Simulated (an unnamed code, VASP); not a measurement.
# LaAgSb2: VASP beside the unnamed code

```xyz
8
Lattice="4.3470 0.0000 0.0000 0.0000 4.3470 0.0000 0.0000 0.0000 10.5274" Properties=species:S:1:pos:R:3 pbc="T T T"
La    2.1735    0.0000    7.8025
La    0.0000    2.1735    2.7249
Ag    0.0000    0.0000    0.0000
Ag    2.1735    2.1735    0.0000
Sb    2.1735    0.0000    1.7773
Sb    0.0000    2.1735    8.7502
Sb    0.0000    0.0000    5.2637
Sb    2.1735    2.1735    5.2637
```

Alike in both runs: functional LDA; k mesh 7 × 7 × 3; no spin polarisation.

The unnamed code relaxed the structure, and its values are those at the end. VASP's run is a single point on that final structure, the one shown.

```csv
,VASP,unnamed code
version,VASP 6.6.1,unnamed code
potentials or method,"VASP PAW LDA potentials, release 64 (La, Ag, Sb)","plane waves, PAW"
plane-wave cutoff (eV),520,420
occupations,"methfessel-paxton of order 1, width 0.1 eV",cold
valence electrons in the cell,64,120
```

```tsv
	VASP	unnamed code	unnamed code less VASP
pressure (GPa)	0.1	0.0	-0.12
rms of the force components (eV/Å)	0.007	0.000	-0.0062
```

LDA's correlation is that of Perdew and Zunger in VASP and of Perdew and Wang (1992) in the unnamed code. VASP's potentials hold 64 valence electrons a cell and the unnamed code's 120, so a difference there can come from the potentials and not from the codes.

Neither program's run includes spin-orbit coupling.
